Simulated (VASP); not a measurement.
# TaC (Tantalcarbide): input slips in a phonon run and what they do, part 2 of 2

Some phonon runs on TaC (Tantalcarbide) get a fault in the input on purpose. Which of them show, and how? The starting structure is a measured crystal structure from the Crystallography Open Database.

VASP 6.6.1.

Results so far: reference T1u 568.6 cm⁻¹; finite displacements, else as the reference T1u 567.8 cm⁻¹; a structure that was not relaxed T1u 544.4 cm⁻¹.

### Step 5. Modes with a cutoff far too low

Level of this step: LDA; plane waves and PAW (Ta_pv, C) (VASP).

A slip made on purpose: a cutoff far too low. Against step 2 the input has ENCUT = 220 (also changed: NELM).

Input file INCAR:

```
SYSTEM = TaC
PREC = Accurate
ENCUT = 220
EDIFF = 1E-08
NELM = 60
ISMEAR = 1
SIGMA = 0.15
LREAL = .FALSE.
ALGO = Normal
GGA = CA
NBANDS = 13
LASPH = .TRUE.
LORBIT = 11
LWAVE = .FALSE.
LCHARG = .FALSE.
KPAR = 8
IBRION = 8
ISIF = 2
```

Input file POSCAR:

```
TaC
1.0
    0.0000000000      2.2108155013      2.2108155013
    2.2108155013      0.0000000000      2.2108155013
    2.2108155013      2.2108155013      0.0000000000
Ta C
1 1
Direct
    0.0000000000      0.0000000000      0.0000000000
    0.5000000000      0.5000000000      0.5000000000
```

Input file KPOINTS:

```
Automatic mesh
0
Gamma
18 18 18
0 0 0
```

PAW data sets: Ta_pv and C (LDA family, release 64).

Launch:

```
$ mpirun -np 8 vasp_std
```

Output:

```text
[... set-up lines as in an earlier step ...]
 entering main loop
       N       E                     dE             d eps       ncg     rms          rms(c)
DAV:   1     0.346981402205E+02    0.34698E+02   -0.48390E+03  5281   0.594E+02
DAV:   2    -0.259572525936E+02   -0.60655E+02   -0.58467E+02  6285   0.193E+02
DAV:   3    -0.271219521118E+02   -0.11647E+01   -0.11604E+01  5918   0.265E+01
DAV:   4    -0.271269191997E+02   -0.49671E-02   -0.49665E-02  5923   0.178E+00
[...]
DAV:  13    -0.243464562780E+02    0.92014E-07   -0.11941E-07  5820   0.367E-03    0.101E-03
DAV:  14    -0.243464562589E+02    0.19030E-07   -0.69607E-09  3863   0.617E-04    0.362E-04
DAV:  15    -0.243464562579E+02    0.10655E-08   -0.29847E-09  2865   0.526E-04
   1 F= -.24346456E+02 E0= -.24345638E+02  d E =-.245337E-02
 Linear response reoptimize wavefunctions to high precision
DAV:   1    -0.243464562592E+02   -0.12938E-08   -0.32013E-10  3510   0.140E-04
DAV:   2    -0.243464562592E+02    0.00000E+00   -0.20714E-11  2770   0.346E-05
 Linear response DOF=           2
 Linear response progress:
[...]
RMM:  13    -0.164959864005E+00   -0.61797E-07   -0.10262E-08 23643   0.567E-05    0.215E-06
RMM:  14    -0.164959829816E+00    0.34189E-07   -0.95785E-10 21574   0.361E-05    0.130E-06
RMM:  15    -0.164959839301E+00   -0.94849E-08   -0.51503E-10 17670   0.229E-05    0.102E-06
 first order change of Fermi-energy   0.23747E-03
 force on displaced ion       1 direction 1 : -13.155   0.000   0.000
 Linear response progress:
  Degree of freedom:   2/  2
       N       E                     dE             d eps       ncg     rms          rms(c)
RMM:   1    -0.107155389232E+00   -0.10716E+00    0.80881E-02 28378   0.185E+00
RMM:   2    -0.106574664344E+00    0.58072E-03   -0.25635E-03 20789   0.312E-01    0.157E-01
RMM:   3    -0.107001830365E+00   -0.42717E-03   -0.62979E-04 18852   0.150E-01    0.780E-02
RMM:   4    -0.107981336558E+00   -0.97951E-03   -0.38105E-04 19558   0.111E-01    0.210E-02
[...]
RMM:   9    -0.108082923478E+00    0.83698E-06   -0.11148E-08 22426   0.291E-04    0.116E-05
RMM:  10    -0.108082910291E+00    0.13186E-07   -0.32615E-08 24229   0.914E-05    0.808E-06
RMM:  11    -0.108082919889E+00   -0.95982E-08   -0.19447E-08 24657   0.337E-05    0.158E-06
 first order change of Fermi-energy   0.11620E-03
 force on displaced ion       2 direction 1 : -13.147   0.000   0.000
 Linear response finished
```

Wall time 12 s (8 MPI ranks of AMD EPYC 9R45, shared host); peak memory 1.5 GiB; 94 s of CPU time.

From OUTCAR (step 5):

```text
  Total       -2.9995432     -2.9995432     -2.9995432      0.0000000      0.0000000     -0.0000000
  in kB     -222.3710250   -222.3710250   -222.3710250      0.0000000      0.0000000     -0.0000000
  external PRESSURE =    -222.3710250 kB  Pullay stress =       0.0000000 kB

 POSITION                                       TOTAL-FORCE (eV/Angst)
 -----------------------------------------------------------------------------------
      0.00000      0.00000      0.00000         0.000000      0.000000      0.000000
      2.21082      2.21082      2.21082        -0.000000     -0.000000     -0.000000
 -----------------------------------------------------------------------------------
    total drift:                                0.000000     -0.000000     -0.000000

[... 1 part as in an earlier step ...]

[... 1 further part left out ...]
```

With a cutoff far too low the mode is T1u 563.4 cm⁻¹, -5.2 cm⁻¹ from the reference.

### Step 6. Modes with one-sided displacements

A slip made on purpose: one-sided displacements. Against step 2 the input has IBRION = 6, NFREE = 1 and POTIM = 0.015 (also changed: NELM and NSW).

Changes to INCAR since step 5:

```diff
@@ -2,3 +2,3 @@
 PREC = Accurate
-ENCUT = 220
+ENCUT = 520
 EDIFF = 1E-08
@@ -16,3 +16,6 @@
 KPAR = 8
-IBRION = 8
+IBRION = 6
+NFREE = 1
+POTIM = 0.015
+NSW = 1
 ISIF = 2
```

POSCAR is that of step 5.

KPOINTS is that of step 5.

Launch:

```
$ mpirun -np 8 vasp_std
```

Output:

```text
[... set-up lines as in an earlier step ...]
 entering main loop
       N       E                     dE             d eps       ncg     rms          rms(c)
[... 15 cycles as in an earlier step ...]
   1 F= -.24285139E+02 E0= -.24284344E+02  d E =-.238311E-02
 Found     2 degrees of freedom:
 Finite differences POTIM= 0.01500 DOF=   2
[...]
N       E                     dE             d eps       ncg     rms          rms(c)
[... 7 cycles as in an earlier step ...]
   2 F= -.24283633E+02 E0= -.24282839E+02  d E =-.238492E-02
 Finite differences progress:
  Degree of freedom:   1/  2
  Displacement:        1/  1
  Total:               1/  2
[...]
N       E                     dE             d eps       ncg     rms          rms(c)
DAV:   1    -0.242788345795E+02    0.47989E-02   -0.11461E+00 12645   0.109E+01    0.174E-01
DAV:   2    -0.242838363357E+02   -0.50018E-02   -0.58860E-02 13155   0.239E+00    0.865E-02
DAV:   3    -0.242836263654E+02    0.20997E-03   -0.59462E-04 15236   0.237E-01    0.173E-02
DAV:   4    -0.242836337207E+02   -0.73553E-05   -0.99816E-05 14005   0.607E-02    0.102E-02
DAV:   5    -0.242836335292E+02    0.19153E-06   -0.10931E-06 15379   0.907E-03    0.596E-03
DAV:   6    -0.242836335009E+02    0.28321E-07   -0.22668E-07 14010   0.448E-03    0.472E-04
DAV:   7    -0.242836335001E+02    0.72487E-09   -0.17507E-08 13995   0.123E-03
   3 F= -.24283634E+02 E0= -.24282839E+02  d E =-.238492E-02
 Finite differences progress:
  Degree of freedom:   2/  2
  Displacement:        1/  1
  Total:               2/  2
```

Elapsed: 14 s, on 8 MPI ranks; peak memory 2.5 GiB; 1.8 min of CPU time.

Parts of OUTCAR (step 6):

```text
  Total        0.0145483      0.0003989      0.0003989     -0.0000000      0.0000000     -0.0000000
  in kB        1.0785369      0.0295746      0.0295746     -0.0000000      0.0000000     -0.0000000
  external PRESSURE =       0.3792287 kB  Pullay stress =       0.0000000 kB

 POSITION                                       TOTAL-FORCE (eV/Angst)
 -----------------------------------------------------------------------------------
      0.00000      0.00000      0.00000         0.200350      0.000000      0.000000
      2.22582      2.21082      2.21082        -0.200350      0.000000      0.000000
 -----------------------------------------------------------------------------------
    total drift:                               -0.000041      0.000000      0.000000

  FREE ENERGIE OF THE ION-ELECTRON SYSTEM (eV)
  ---------------------------------------------------
  free  energy   TOTEN  =       -24.2836335001 eV

  energy  without entropy=      -24.2812485849  energy(sigma->0) =      -24.28283853

[... 2 parts as in an earlier step ...]

[... 1 further part left out ...]
[key lines of the parts left out:]
E-fermi :   8.5138
```

With one-sided displacements the mode is T1u 567.9 cm⁻¹, +0.1 cm⁻¹ from finite displacements, else as the reference.

### Step 7. The runs compared

| run | T1u | method | core minutes |
| --- | --- | --- | --- |
| reference | 568.6 | perturbation theory | 5.87 |
| finite displacements, else as the reference | 567.8 | finite displacements | 3.07 |
| a structure that was not relaxed | 544.4 | perturbation theory | 4.93 |
| a cutoff far too low | 563.4 | perturbation theory | 1.63 |
| one-sided displacements | 567.9 | finite displacements | 1.87 |

Modes are in cm⁻¹, degenerate ones as one, matched between runs by symmetry and order. A number in brackets counts the listed modes of one symmetry from the lowest. The symmetry labels come from an automatic analysis and can be wrong where levels nearly coincide. Core minutes are wall time times ranks of the run shown, on a shared host.

### Step 8. Results

| Quantity | Value |
| --- | --- |
| T1u, reference | 568.6 cm⁻¹ |
| T1u, finite displacements, else as the reference | 567.8 cm⁻¹ |
| T1u, a structure that was not relaxed | 544.4 cm⁻¹ |
| T1u, a cutoff far too low | 563.4 cm⁻¹ |
| T1u, one-sided displacements | 567.9 cm⁻¹ |

Finished, but with signs in the output that stand out against the reference: a structure that was not relaxed, with modes off by up to -24 cm⁻¹, in T1u (signs: a pressure of -7.5 GPa on the undisplaced cell); a cutoff far too low, with modes off by up to -5.2 cm⁻¹, in T1u (signs: a pressure of -22.2 GPa on the undisplaced cell). Little came of one-sided displacements in this material. Runs with finite displacements are held against the sound run of that kind. Further runs on this material are not shown.

[Lines on the potential files, build, host, timing and source positions are cut from VASP's logs without a mark.]

[Logs are printed without paths, hosts, clocks, repeated set-up lines and the standing remarks that a program may print on its own settings, such as how far it seeks lower states.]

[Hosts, paths, dates, database ids (printed as entryN), source tags and the programs' standing remarks are cut or masked in the printed files.]
